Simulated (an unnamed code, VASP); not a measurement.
# BaF2 (Frankdicksonite): VASP beside the unnamed code, part 2 of 2

Wanted: the spread between two codes on one cell, functional and k mesh.

VASP 6.6.1 and the unnamed code.

So far: Starting point; VASP: zone-centre phonons, LDA.

### 2. VASP: zone-centre phonons, LDA (continued)

Level of this step: LDA; plane waves and PAW (Ba_sv, F) (VASP).

Numbers of over 12 decimals in the logs are rounded to 6 here.

From OUTCAR (step 2):

```text
ion  position               nearest neighbor table
   1  0.000  0.000  0.000-   2 2.64   3 2.64   2 2.64   2 2.64   2 2.64   3 2.64   3 2.64   3 2.64

  LATTYP: Found a face centered cubic cell.
 ALAT       =     6.0899164770

 Subroutine GETGRP returns: Found 48 space group operations
 (whereof 48 operations were pure point group operations)

The static configuration has the point symmetry O_h .

 Found     72 irreducible k-points:

   k-points           NKPTS =     72   k-points in BZ     NKDIM =     72   number of bands    NBANDS=     18

   dimension x,y,z NGX =    36 NGY =   36 NGZ =   36
   dimension x,y,z NGXF=    72 NGYF=   72 NGZF=   72

   ENCUT  =  560.0 eV  41.16 Ry    6.42 a.u.   8.31  8.31  8.31*2*pi/ulx,y,z

   NELECT =      24.0000    total number of electrons

 k-points in reciprocal lattice and weights: Automatic mesh
   0.00000000  0.00000000  0.00000000       0.001
   0.08333333  0.00000000  0.00000000       0.005
   0.16666667  0.00000000  0.00000000       0.005
   0.25000000  0.00000000  0.00000000       0.005
   0.33333333  0.00000000  0.00000000       0.005
   0.41666667  0.00000000  0.00000000       0.005
   0.50000000  0.00000000  0.00000000       0.002
   0.08333333  0.08333333  0.00000000       0.003
   0.16666667  0.08333333  0.00000000       0.014
[...]
-0.33333333  0.50000000  0.16666667       0.007
  -0.25000000  0.50000000  0.25000000       0.003

 average (electrostatic) potential at core
       1 -35.9552       2 -77.3594       3 -77.3594

  Total       -0.0006873     -0.0006873     -0.0006873      0.0000000      0.0000000     -0.0000000
  in kB       -0.0195011     -0.0195011     -0.0195011      0.0000000      0.0000000     -0.0000000
  external PRESSURE =      -0.0195011 kB  Pullay stress =       0.0000000 kB

  energy-cutoff  :      560.00
  volume of cell :       56.46
      direct lattice vectors                 reciprocal lattice vectors
     0.000000000  3.044958239  3.044958239    -0.164205865  0.164205865  0.164205865
     3.044958239  0.000000000  3.044958239     0.164205865 -0.164205865  0.164205865
     3.044958239  3.044958239  0.000000000     0.164205865  0.164205865 -0.164205865

 POSITION                                       TOTAL-FORCE (eV/Angst)
 -----------------------------------------------------------------------------------
      0.00000      0.00000      0.00000         0.000000     -0.000000      0.000000
      4.56744      4.56744      4.56744         0.000000      0.000000      0.000000
      1.52248      1.52248      1.52248        -0.000000     -0.000000     -0.000000
 -----------------------------------------------------------------------------------
    total drift:                                0.000000      0.000000      0.000000

 MACROSCOPIC STATIC DIELECTRIC TENSOR (including local field effects in DFT)
 ------------------------------------------------------
           2.442115     0.000000    -0.000000
           0.000000     2.442115     0.000000
           0.000000     0.000000     2.442115
 ------------------------------------------------------

 PIEZOELECTRIC TENSOR (including local field effects)  for field in x, y, z        (C/m^2)
          XX          YY          ZZ          XY          YZ          ZX
  --------------------------------------------------------------------------------
  x     0.00000     0.00000     0.00000     0.00000     0.00000     0.00000
  y     0.00000     0.00000     0.00000     0.00000     0.00000     0.00000
  z     0.00000     0.00000     0.00000     0.00000     0.00000     0.00000

 BORN EFFECTIVE CHARGES (including local field effects) (in |e|, cummulative output)
 ---------------------------------------------------------------------------------
 ion    1
    1     2.60126     0.00000     0.00000
    2     0.00000     2.60126     0.00000
    3     0.00000     0.00000     2.60126
 ion    2
    1    -1.30063     0.00000     0.00000
    2     0.00000    -1.30063     0.00000
    3     0.00000     0.00000    -1.30063
 ion    3
    1    -1.30063     0.00000     0.00000
    2     0.00000    -1.30063     0.00000
    3     0.00000     0.00000    -1.30063

 Eigenvectors and eigenvalues of the dynamical matrix
 ----------------------------------------------------

   1 f  =    7.807192 THz    49.054032 2PiTHz  260.419885 cm-1    32.287936 meV
             X         Y         Z           dx          dy          dz
      0.000000  0.000000  0.000000     0.000000    0.000000    0.000000
      4.567437  4.567437  4.567437     0.635082    0.309937   -0.024705
      1.522479  1.522479  1.522479    -0.635082   -0.309937    0.024705

   2 f  =    7.807192 THz    49.054032 2PiTHz  260.419885 cm-1    32.287936 meV
             X         Y         Z           dx          dy          dz
      0.000000  0.000000  0.000000    -0.000000   -0.000000   -0.000000
      4.567437  4.567437  4.567437     0.037563   -0.020709    0.705805
      1.522479  1.522479  1.522479    -0.037563    0.020709   -0.705805

   3 f  =    7.807192 THz    49.054032 2PiTHz  260.419885 cm-1    32.287936 meV
             X         Y         Z           dx          dy          dz
      0.000000  0.000000  0.000000     0.000000    0.000000   -0.000000
      4.567437  4.567437  4.567437    -0.308642    0.635225    0.035064
      1.522479  1.522479  1.522479     0.308642   -0.635225   -0.035064

   4 f  =    6.164434 THz    38.732283 2PiTHz  205.623397 cm-1    25.494041 meV
             X         Y         Z           dx          dy          dz
      0.000000  0.000000  0.000000    -0.176980   -0.282165   -0.326711
      4.567437  4.567437  4.567437     0.237244    0.378244    0.437958
      1.522479  1.522479  1.522479     0.237244    0.378244    0.437958

   5 f  =    6.164434 THz    38.732283 2PiTHz  205.623397 cm-1    25.494041 meV
             X         Y         Z           dx          dy          dz
      0.000000  0.000000  0.000000    -0.234933    0.359187   -0.182948
      4.567437  4.567437  4.567437     0.314930   -0.481493    0.245244
      1.522479  1.522479  1.522479     0.314930   -0.481493    0.245244

   6 f  =    6.164434 THz    38.732283 2PiTHz  205.623397 cm-1    25.494041 meV
             X         Y         Z           dx          dy          dz
      0.000000  0.000000  0.000000    -0.362164   -0.095115    0.278332
      4.567437  4.567437  4.567437     0.485484    0.127503   -0.373107
      1.522479  1.522479  1.522479     0.485484    0.127503   -0.373107

   7 f/i=    0.007168 THz     0.045036 2PiTHz    0.239091 cm-1     0.029643 meV
             X         Y         Z           dx          dy          dz
      0.000000  0.000000  0.000000    -0.860867   -0.089109   -0.182454
      4.567437  4.567437  4.567437    -0.321097   -0.033237   -0.068054
      1.522479  1.522479  1.522479    -0.321097   -0.033237   -0.068054

   8 f/i=    0.007168 THz     0.045036 2PiTHz    0.239091 cm-1     0.029643 meV
             X         Y         Z           dx          dy          dz
      0.000000  0.000000  0.000000    -0.089171    0.879937   -0.009019
      4.567437  4.567437  4.567437    -0.033260    0.328210   -0.003364
      1.522479  1.522479  1.522479    -0.033260    0.328210   -0.003364

   9 f/i=    0.007168 THz     0.045036 2PiTHz    0.239091 cm-1     0.029643 meV
             X         Y         Z           dx          dy          dz
      0.000000  0.000000  0.000000     0.182424    0.009616   -0.865419
      4.567437  4.567437  4.567437     0.068043    0.003587   -0.322795
      1.522479  1.522479  1.522479     0.068043    0.003587   -0.322795

 MACROSCOPIC STATIC DIELECTRIC TENSOR IONIC CONTRIBUTION
 ------------------------------------------------------
           4.674313    -0.000000    -0.000000
          -0.000000     4.674313     0.000000
          -0.000000     0.000000     4.674313
 ------------------------------------------------------

 ELASTIC MODULI CONTR FROM IONIC RELAXATION (kBar)
 Direction    XX          YY          ZZ          XY          YZ          ZX
 --------------------------------------------------------------------------------
 XX          -0.0000      0.0000      0.0000     -0.0000      0.0000      0.0000
 YY           0.0000     -0.0000      0.0000     -0.0000     -0.0000     -0.0000
 ZZ           0.0000      0.0000     -0.0000      0.0000     -0.0000      0.0000
 XY          -0.0000     -0.0000      0.0000   -170.5713     -0.0000     -0.0000
 YZ           0.0000     -0.0000     -0.0000     -0.0000   -170.5713      0.0000
 ZX           0.0000     -0.0000      0.0000     -0.0000      0.0000   -170.5713
 --------------------------------------------------------------------------------

 PIEZOELECTRIC TENSOR IONIC CONTR  for field in x, y, z        (C/m^2)
          XX          YY          ZZ          XY          YZ          ZX
  --------------------------------------------------------------------------------
  x     0.00000    -0.00000    -0.00000     0.00000    -0.00000    -0.00000
  y     0.00000     0.00000    -0.00000     0.00000    -0.00000    -0.00000
  z     0.00000    -0.00000     0.00000    -0.00000    -0.00000    -0.00000
```

Harder data sets than Ba_sv exist (the GW ones), and pressures, volumes and forces can shift noticeably with them.

### 3. The unnamed code: zone-centre phonons, LDA

The unnamed code runs on its default PAW (the set named soft_2) files.

The same cell, functional (in two slightly different forms) and mesh now go to the unnamed code, which takes its cutoff from its data sets.

input.yaml

```yaml
crystal:
  lattice:
    - [0.0, 3.0449582385, 3.0449582385]
    - [3.0449582385, 0.0, 3.0449582385]
    - [3.0449582385, 3.0449582385, 0.0]
  atoms:
    - { symbol: Ba, position: [0.0, 0.0, 0.0] }
    - { symbol: F, position: [0.75, 0.75, 0.75] }
    - { symbol: F, position: [0.25, 0.25, 0.25] }
hamiltonian:
  xc: lda
  pseudopotentials: { kind: paw }
kpoints:
  mp_grid: { grid: [12, 12, 12] }
scf:
  occupations: { method: fixed }
phonons:
  method: dfpt
  qpoints: [[0, 0, 0]]
  dielectric: true
  rigid_motions: translations
```

Command:

```sh
$ dft run input.yaml --threads 4 --pin off --max-ram 9216MiB --backend cpu --events-out ev --progress --plain --runs-dir out
```

The program printed:

```text
Engine: dft, aarch64-unknown-linux-gnu
Pseudopotentials: kind: paw
Pseudopotential: Ba, paw, valence charge 10, recommended cutoff 420 eV (normal), Ba.paw
Pseudopotential: F, paw, valence charge 7, recommended cutoff 420 eV (normal), F.paw
Functional definition: SPW92
  exchange = slater_x
  correlation = pw_c
Crystal: 3 atoms, lattice volume = 56.464 Å³
Basis set: ecut = 420 eV, 1067 PW (Γ), exchange–correlation on 60×60×60 points (8 copies of the dense FFT grid, shifted against one another)
Bands: 16, of which v1, the nominal top of the filled ones, is band 12 counted from 1 (11 counted from 0)
Symmetry: 48 space group operations
k-points: 280 of 1728 (irreducible under 4 space group operations, time reversal used)
Non-local potential: Ba, projectors of the file, l = 0: 3, l = 1: 2, l = 2: 2, l = 3: 2
Non-local potential: F, projectors of the file, l = 0: 2, l = 1: 2, l = 2: 1
PAW form: soft (Blöchl's): semilocal exchange-correlation on the pseudo side does not see the compensation charge
PAW frozen core: Ba, regenerated for the run's functional, and the local potential with it (the file was generated under x = pbe(κ = 0.804, μ = 0.219515), c = pbe(β = 0.066725))
PAW frozen core: F, regenerated for the run's functional, and the local potential with it (the file was generated under x = pbe(κ = 0.804, μ = 0.219515), c = pbe(β = 0.066725))
PAW one-centre angular grid: Ba, 194 points (default); XC on 64 Gauss nodes
PAW one-centre angular grid: F, 110 points (default); XC on 64 Gauss nodes
Initial density: superposition of atomic densities (neutral atoms: chi_scale 0, normalization atom), corrected by the library's trained network
Initial wavefunctions: pseudopotential atomic-orbital guess
Functional: x = slater, c = lda
SCF iter   1: F=—  HF=-7373.376576 eV  |F-HF|=—  |Δ(HF+E_count)|=         —  Δρ=1.66e-2  dr2=1.16e-1  ethr=1.77e-3  ⟨swp⟩=4.7  Hψ=23393  notcnv=0  defer=450
preconditioner: auto → none  [insulator: Δε(μ)=6.400 eV  Ē_g=16.581 eV  n_scr=14 (ndim 8)  ℏωp=24.2 eV  f_vac=0.129  ε∞_Penn≈3.1]
SCF iter   2: F=—  HF=-7373.355536 eV  |F-HF|=—  |Δ(HF+E_count)|=   2.10e-2  Δρ=1.12e-2  dr2=3.88e-2  ethr=4.84e-4  ⟨swp⟩=2.3  Hψ=10577  notcnv=0  defer=430
SCF iter   3: F=—  HF=-7373.343989 eV  |F-HF|=—  |Δ(HF+E_count)|=   1.15e-2  Δρ=1.45e-3  dr2=5.57e-4  ethr=1.62e-4  ⟨swp⟩=2.5  Hψ=7057  notcnv=0  defer=519
SCF iter   4: F=—  HF=-7373.343835 eV  |F-HF|=—  |Δ(HF+E_count)|=   1.54e-4  Δρ=1.60e-4  dr2=6.58e-6  ethr=2.32e-6  ⟨swp⟩=2.8  Hψ=9942  notcnv=0  defer=538
SCF iter   5: F=—  HF=-7373.343833 eV  |F-HF|=—  |Δ(HF+E_count)|=   1.63e-6  Δρ=1.05e-5  dr2=4.99e-8  ethr=2.74e-8  ⟨swp⟩=2.3  Hψ=7553  notcnv=0  defer=302
SCF iter   6: F=—  HF=-7373.343832 eV  |F-HF|=—  |Δ(HF+E_count)|=   7.96e-7  Δρ=2.52e-6  dr2=2.04e-9  ethr=2.08e-10  ⟨swp⟩=2.0  Hψ=7834  notcnv=0  defer=184
SCF iter   7: F=-7373.343832 eV  HF=-7373.343832 eV  |F-HF|=1.82e-12  |Δ(HF+E_count)|=  2.73e-10  Δρ=1.48e-7  dr2=4.25e-12  ethr=1.00e-12  ⟨swp⟩=10.1  Hψ=35175  notcnv=0
SCF 1 converged in 7 iterations: F = -7373.343832 eV  dr2 = 4.25e-12
  greatest PAW one-centre occupation: 0.956 electrons in one spin orbital (limit 2), on the Ba atom at site 0 (counted from 0), in its partial waves of l = 0
NSCF: frozen V_eff on 1 k-points
DFPT response loops at Γ: preconditioner auto → none (the input reference at scf.mixing.eps_inf says where Resta's filter doesn't serve); β = 0.50; Broyden in place of MSR1
SCF converged after 7 iterations
Free energy (F): -7373.343832 eV
Harris-Foulkes:  -7373.343832 eV  (|F-HF|=1.82e-12)
Internal energy: -7373.343832 eV  (E = F + TS)
E sigma→0 (E₀):  -7373.343832 eV
Fermi energy:    3.228128 eV
--- Per-component energies (eV) ---
  E_band       = -96.957118
  E_kinetic    = 581.376016
  E_local      = -1511.600353  (includes V_loc(G=0)·N_el)
  E_nonlocal   = 211.417672
  E_hartree    = 567.352745
  E_xc         = -324.915019
  E_vxc        = -340.400242  (∫ρ·V_xc dr)
  E_paw        = -5432.512471  (= ΣΔE_a)
  E_vpaw       = -172.459672  (= ΣTr[D̂ρ^β])
  E_aug_tail   = 0.004014  (compensation charges beyond the density's cutoff)
  E_ewald      = -1464.975455
  E_core_change = 0.509019  (= ΣΔE_core)
  E_smearing   = -0.000000  (= −TS)
  E_closure    = -0.000000  (closes the sum)
  Σ components = -7373.343832   (vs F -7373.343832, Δ=0.00e0)
--- Band table (eV; the first three rows and the last of 280) ---
  k-point 0: bands = [... 8 lower, 1.5172, 3.0834, 3.0834, 3.0834, 9.9024, 12.5991, 12.5991, 15.0629]
  k-point 1: bands = [... 8 lower, 1.6056, 3.0261, 3.0740, 3.0740, 10.0745, 12.5881, 12.5881, 14.9581]
  k-point 2: bands = [... 8 lower, 1.8454, 2.8877, 3.0539, 3.0539, 10.5299, 12.5669, 12.5669, 14.6902]
  k-point 279: bands = [... 8 lower, 2.8338, 2.8469, 2.8469, 2.9261, 10.6377, 13.2431, 13.3990, 13.3990]
--- Phonons (Γ-DFPT): 2 representative perturbations + reference, on 280 of 1728 k-points (Σ response iterations 7) ---
  k mesh reduced under 4 symmetry operations, with k and −k counted as one. Each operation leaves every solved perturbation unchanged. A smaller set is not considered because the run solves the response to a homogeneous field
  ASR residual: 5.575e-5 → 0.000e0 eV/Å²; symmetrization residual: 8.640e-7 eV/Å²
  ASR residual per site (eV/Å²): 8.61e-6 5.58e-5 5.58e-5
  Γ frequencies (cm⁻¹): 0.00 0.00 0.00 188.58 188.58 188.58 245.60 245.60 245.60
  ε∞ (high-frequency dielectric tensor):
        2.445580     0.000000    -0.000000
        0.000000     2.445580     0.000000
       -0.000000    -0.000000     2.445580
  ε⁰ (static dielectric tensor: ions relaxed, cell fixed):
        8.115507     0.000000    -0.000000
        0.000000     8.115507     0.000000
       -0.000000     0.000000     8.115507
  ε⁰ − ε∞ (ionic part):
        5.669927     0.000000    -0.000000
        0.000000     5.669927     0.000000
       -0.000000     0.000000     5.669927
  softest optical mode at Γ: 188.58 cm⁻¹; the repairs (sum rule, projections) moved no ω² at Γ by more than (0.95 cm⁻¹)²
  Born effective charges Z* (e; rows j = field, columns β = displacement):
    site 0:
         2.62417   -0.00000   -0.00000
         0.00000    2.62417   -0.00000
         0.00000    0.00000    2.62417
    site 1:
        -1.31208    0.00000   -0.00000
         0.00000   -1.31208    0.00000
         0.00000   -0.00000   -1.31208
    site 2:
        -1.31208   -0.00000    0.00000
         0.00000   -1.31208    0.00000
         0.00000   -0.00000   -1.31208
  Z* charge neutrality: 1.478e-5 e pre-enforcement
  k-mesh period / interband length: 51.7 Å / 0.96 Å = 54.06 at k = (0.0000, 0.0000, 0.0000), direct gap 6.819 eV — 14 or more, which is no proof of convergence
  optical modes at Γ without the LO–TO term, one row a degenerate level:
      ω (cm⁻¹)  modes    IR ((D/Å)²/amu)
        188.58      3            16.0142
        245.60      3             0.0000
  optical modes at Γ + LO–TO along q̂ = [1.0000, 0.0000, 0.0000]:
      ω (cm⁻¹)  modes    IR ((D/Å)²/amu)
        188.58      2            10.6761
        245.60      3             0.0000
        343.53      1             5.3381
  optical modes at Γ + LO–TO along q̂ = [0.0000, 1.0000, 0.0000]:
      ω (cm⁻¹)  modes    IR ((D/Å)²/amu)
        188.58      2            10.6761
        245.60      3             0.0000
        343.53      1             5.3381
  optical modes at Γ + LO–TO along q̂ = [0.0000, 0.0000, 1.0000]:
      ω (cm⁻¹)  modes    IR ((D/Å)²/amu)
        188.58      2            10.6761
        245.60      3             0.0000
        343.53      1             5.3381
--- Phonons (arbitrary-q DFPT): 1 explicit q-point ---
  q = [0, 0, 0] (of the zone-centre solve; hermiticity 4.22e-7, symmetrization 1.10e-8): -0.00 -0.00 0.00 188.58 188.58 188.58 245.60 245.60 245.60
  sum rule: each row above includes the acoustic sum rule's correction from the zone centre's row sums; it moved no ω² by more than (0.89 cm⁻¹)²
```

Elapsed: 30 s, on 4 threads of Arm Neoverse V1, shared host; peak memory 1.2 GiB; 1.9 min of CPU time.

### 4. Differences

Known differences besides the PAW data sets themselves: the two LDA forms differ slightly; the cutoff is 420 eV in the unnamed code and 560 eV in VASP; the unnamed code makes its cores anew for this functional, VASP keeps those of its LDA data sets. Total energies have different zeros and are not compared.

Both answers:

| quantity | unnamed code | VASP | difference |
| --- | --- | --- | --- |
| ε∞ xx | 2.45 | 2.44 | +0.14 % |
| ε∞ yy | 2.45 | 2.44 | +0.14 % |
| ε∞ zz | 2.45 | 2.44 | +0.14 % |
| Born charge of Ba1 (mean of the diagonal) (e) | 2.62 | 2.60 | +0.02 |
| Born charge of F2 (mean of the diagonal) (e) | -1.31 | -1.30 | -0.01 |
| mode 4 to 6 (cm⁻¹) | 188.6 | 205.6 | -8.29 % |
| mode 7 to 9 (cm⁻¹) | 245.6 | 260.4 | -5.69 % |

### 5. Further runs

The difference is large enough to ask for its cause, so further runs change the set-up of one program at a time, as the table lists.

| run | difference in mode 4 to 6 (%) |
| --- | --- |
| as above | -8.3 |
| cores kept as stored, as VASP does, whose cores stay as stored | -8.1 |
| unnamed code's all-electron LAPW method | -8.4 |
| norm-conserving potentials (cutoff 1143 eV) | -9.0 |

Wall times of the further runs, in the table's order: the unnamed code 30 s, the unnamed code 67 s and the unnamed code 2.1 min, on 4 threads of Arm Neoverse V1, shared host.

### 6. Summary of results

* difference in mode 4 to 6 (zone-centre phonons, LDA): -8.3 %

**Reading.** The difference in mode 4 to 6 is -8.3 % (zone-centre phonons, LDA), beyond the 3 % picked in this series as the mark of a large difference. For zone-centre phonons, LDA: no further run halves the difference in mode 4 to 6; only the unnamed code's side was varied. The all-electron run, which needs no data set, lies 8.4 % from VASP and 0.088 % from the unnamed code's PAW result, so it sides with the unnamed code. 1 further run on this material is not shown. How closely two codes agree says nothing of how well the functional describes the real material.

[Lines on the potential files, build, host, timing and source positions are cut from VASP's logs without a mark.]

[Logs are printed without paths, hosts, clocks, repeated set-up lines and the standing remarks that a program may print on its own settings, such as how far it seeks lower states.]

[Hosts, paths, dates, database ids (printed as entryN), source tags and the programs' standing remarks are cut or masked in the printed files.]
